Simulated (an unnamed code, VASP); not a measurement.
# Zn23Sb8N24 (V_Zn hop (3.1 A)): VASP beside the unnamed code, part 3 of 3

Wanted: the spread between two codes on one cell, functional and k mesh. The cell is taken from a series of runs on this material, whose earlier steps may have relaxed, scaled, displaced or heated it; both programs get it as it stands.

VASP 6.6.1 and the unnamed code.

So far. Step 8 (VASP: single point, PBEsol, pair 3): The run ends at a pressure of 3.99 GPa, with forces up to 0.18 eV/Å.

## (9) the unnamed code: single point, PBEsol, pair 3

Level of this step: the unnamed code beside VASP: Kohn-Sham DFT, plane waves, PBEsol (unnamed code).

The same cell, functional and mesh now go to the unnamed code.

The cell is taken from a series of runs on this material, whose earlier steps may have relaxed, scaled, displaced or heated it; both programs get it as it stands.

The input, input.yaml:

```yaml
crystal:
  lattice:
    - [6.75971426, -6.53433939, 0.00612541]
    - [6.75971426, 6.53433939, 0.00612541]
    - [-6.39637934, 0.0, 9.04065438]
  atoms:
    - { symbol: Zn, position: [0.18268859, 0.18267887, 0.44561393] }
    - { symbol: Zn, position: [0.34087543, 0.12089433, 0.24167692] }
    - { symbol: Zn, position: [0.12095697, 0.34115667, 0.24175724] }
    - { symbol: Sb, position: [0.47316784, 0.47337273, 0.50166874] }
    - { symbol: "N", position: [0.03112862, 0.29115244, 0.35228151] }
    - { symbol: "N", position: [0.29107924, 0.03102162, 0.35229399] }
    - { symbol: "N", position: [0.15134121, 0.1515531, 0.09341314] }
    - { symbol: Zn, position: [0.17764469, 0.17796893, 0.93932305] }
    - { symbol: Zn, position: [0.34473719, 0.12256869, 0.74097652] }
    - { symbol: Zn, position: [0.12217747, 0.34538227, 0.7407769] }
    - { symbol: Sb, position: [0.47413562, 0.47440549, 1.00345181] }
    - { symbol: "N", position: [0.02849497, 0.29353393, 0.84904596] }
    - { symbol: "N", position: [0.29325395, 0.02869845, 0.84920722] }
    - { symbol: "N", position: [0.15426353, 0.15462267, 0.59761944] }
    - { symbol: Zn, position: [0.17725594, 0.67784049, 0.43835562] }
    - { symbol: Zn, position: [0.35159106, 0.62311582, 0.24720185] }
    - { symbol: Zn, position: [0.12518981, 0.84161594, 0.24180959] }
    - { symbol: Sb, position: [0.47294986, 0.96508116, 0.49627323] }
    - { symbol: "N", position: [0.02823058, 0.79580032, 0.35077243] }
    - { symbol: "N", position: [0.29123331, 0.52645581, 0.3481705] }
    - { symbol: "N", position: [0.15290148, 0.64951429, 0.09558257] }
    - { symbol: Zn, position: [0.17799076, 0.6785471, 0.9422669] }
    - { symbol: Zn, position: [0.34273195, 0.62131885, 0.7385513] }
    - { symbol: Zn, position: [0.12032616, 0.84220141, 0.73940977] }
    - { symbol: Sb, position: [0.4691594, 0.97026276, 1.00118611] }
    - { symbol: "N", position: [0.02814807, 0.79288805, 0.84985194] }
    - { symbol: "N", position: [0.29523274, 0.53060516, 0.85129638] }
    - { symbol: "N", position: [0.15286094, 0.65394114, 0.59435603] }
    - { symbol: Zn, position: [0.67754665, 0.17736785, 0.43821943] }
    - { symbol: Zn, position: [0.84154576, 0.12538445, 0.24165417] }
    - { symbol: Zn, position: [0.62301474, 0.35170525, 0.24727157] }
    - { symbol: Sb, position: [0.96525277, 0.47288207, 0.49635757] }
    - { symbol: "N", position: [0.52610637, 0.29141929, 0.34811761] }
    - { symbol: "N", position: [0.79564608, 0.02850561, 0.35066718] }
    - { symbol: "N", position: [0.64949963, 0.15330742, 0.09552605] }
    - { symbol: Zn, position: [0.67825742, 0.17839689, 0.94207208] }
    - { symbol: Zn, position: [0.84209724, 0.12039055, 0.73914554] }
    - { symbol: Zn, position: [0.62087778, 0.34282384, 0.73826609] }
    - { symbol: Sb, position: [0.96981004, 0.46913216, 1.00098708] }
    - { symbol: "N", position: [0.53004052, 0.29548944, 0.85108024] }
    - { symbol: "N", position: [0.79263073, 0.02848719, 0.84972755] }
    - { symbol: "N", position: [0.65375031, 0.15295698, 0.59424878] }
    - { symbol: Zn, position: [0.84034258, 0.62406564, 0.24515127] }
    - { symbol: Zn, position: [0.62404553, 0.84053575, 0.24506213] }
    - { symbol: Sb, position: [0.97177581, 0.97207009, 0.50296069] }
    - { symbol: "N", position: [0.51658457, 0.79861221, 0.33946381] }
    - { symbol: "N", position: [0.79863818, 0.51662775, 0.33968884] }
    - { symbol: "N", position: [0.65558803, 0.65562785, 0.0938516] }
    - { symbol: Zn, position: [0.67925642, 0.6795769, 0.93761085] }
    - { symbol: Zn, position: [0.8368527, 0.62203945, 0.73311194] }
    - { symbol: Zn, position: [0.62170192, 0.83719228, 0.73298236] }
    - { symbol: Sb, position: [0.9690235, 0.96940909, 0.99983271] }
    - { symbol: "N", position: [0.52800942, 0.79554083, 0.84926586] }
    - { symbol: "N", position: [0.79511029, 0.52818602, 0.84919811] }
    - { symbol: "N", position: [0.65011121, 0.65035113, 0.58885052] }
total_charge: -2
basis:
  ecutwfc: 420
  xc_grid: 2
hamiltonian:
  xc: pbesol
kpoints:
  mp_grid: { grid: [2, 2, 2], shift: [0.5, 0.5, 0.5] }
scf:
  occupations: { method: fixed }
  max_iter: 150
output:
  forces: true
  eigenvalues: true
checkpoint:
  write: "../qm2.start.mesh.run"
  compress: false
  write_wavefunctions: false
  write_every: 100000
```

On the command line:

```sh
> dft run input.yaml --threads 32 --pin off --max-ram 84787MiB --backend cuda --events-out ev --progress --plain --runs-dir out --max-vram 78GiB
```

Numbers of over 12 decimals in the logs are rounded to 6 here.

The program printed:

```text
[...]
Crystal: 55 atoms, lattice volume = 799.168 Å³
Basis set: ecut = 420 eV, 15649 PW (Γ), exchange–correlation on 128×128×150 points (8 copies of the dense FFT grid, shifted against one another)
Bands: 314, of which v1, the nominal top of the filled ones, is band 259 counted from 1 (258 counted from 0)
[...]
SCF iter   7: F=—  HF=-135785.042254 eV  |F-HF|=—  |Δ(HF+E_count)|=   1.57e-3  Δρ=1.30e-4  dr2=1.57e-4  ethr=1.08e-7  ⟨swp⟩=2.0  Hψ=1857  notcnv=0  defer=135
SCF iter   8: F=—  HF=-135785.042337 eV  |F-HF|=—  |Δ(HF+E_count)|=   8.38e-5  Δρ=6.40e-5  dr2=4.67e-5  ethr=3.03e-8  ⟨swp⟩=2.0  Hψ=1899  notcnv=0  defer=135
[...]
SCF 1 converged in 13 iterations: F = -135785.044808 eV  dr2 = 9.75e-9
[...]
SCF converged after 13 iterations
[...]
```

The job ended after 2.7 s (1 × NVIDIA GB200 (shared by up to 2 runs) with 32 threads of Arm Neoverse V2, shared host; peak memory 1.3 GiB).

## (10) Comparison

What differs besides the data sets and the points named for the pairs above, as far as they apply: fixed occupations in the unnamed code, narrow Gaussian smearing in VASP. Total energies have different zeros and are not compared.

Compared:

```csv
quantity,unnamed code,VASP,difference
gap on the k mesh (eV),1.523,1.516,+0.007
```

Forces on 10 of the 55 atoms, those with the largest forces and the largest differences (eV/Å; atoms numbered as in POSCAR):

```csv
atom,"unnamed code x, y, z","VASP x, y, z"
Sb24,"0.062, 0.002, 0.027","-0.069, 0.004, 0.079"
Sb26,"0.032, -0.002, -0.032","-0.063, 0.051, 0.095"
Sb28,"0.031, 0.014, -0.034","-0.065, -0.038, 0.093"
N34,"-0.195, -0.001, -0.012","-0.153, -0.002, -0.012"
N40,"-0.191, 0.001, -0.008","-0.146, -0.010, 0.002"
N43,"-0.205, -0.012, -0.016","-0.174, -0.016, -0.019"
N46,"-0.197, 0.000, -0.010","-0.152, 0.011, 0.000"
N49,"-0.208, 0.013, -0.019","-0.176, 0.017, -0.023"
N52,"-0.212, 0.003, -0.040","-0.160, 0.002, -0.039"
N55,"-0.258, 0.000, -0.043","-0.140, 0.000, -0.075"
```

The forces differ by 39 meV/Å r.m.s., which is 62.6 % of the r.m.s. force of 0.063 eV/Å (both taken over all components). A gap on the mesh is an upper bound, since the band edges may lie between its points. The cell carries a charge of -2 e against a uniform background, so its pressure also hangs on how the neutralising background is counted, and in a defect's cell a gap may be the spacing between its levels.

## (11) Outcome

- r.m.s. force difference (single point, PBEsol, pair 1): 37 meV/Å
- r.m.s. force difference (single point, PBEsol, pair 2): 38 meV/Å
- r.m.s. force difference (single point, PBEsol, pair 3): 39 meV/Å

In words: The r.m.s. force difference is 39 meV/Å (single point, PBEsol, pair 3), beyond the 12 meV/Å picked in this series as the mark of a large difference. The data sets hold unlike numbers of valence electrons (516 in the unnamed code and 436 in VASP and 518 in the unnamed code and 438 in VASP), so part of the differences may come from the potentials. What causes the difference of the single point, PBEsol, pair 1 pair stays open here. What causes the difference of the single point, PBEsol, pair 2 pair stays open here. What causes the difference of the single point, PBEsol, pair 3 pair stays open here. How closely two codes agree says nothing of how well the functional describes the real material.

[Lines on the potential files, build, host, timing and source positions are cut from VASP's logs without a mark.]

[Logs are printed without paths, hosts, clocks, repeated set-up lines and the standing remarks that a program may print on its own settings, such as how far it seeks lower states.]

[Hosts, paths, dates, database ids (printed as entryN), source tags and the programs' standing remarks are cut or masked in the printed files.]

[VASP runs that did not converge can be left out without a line of their own.]
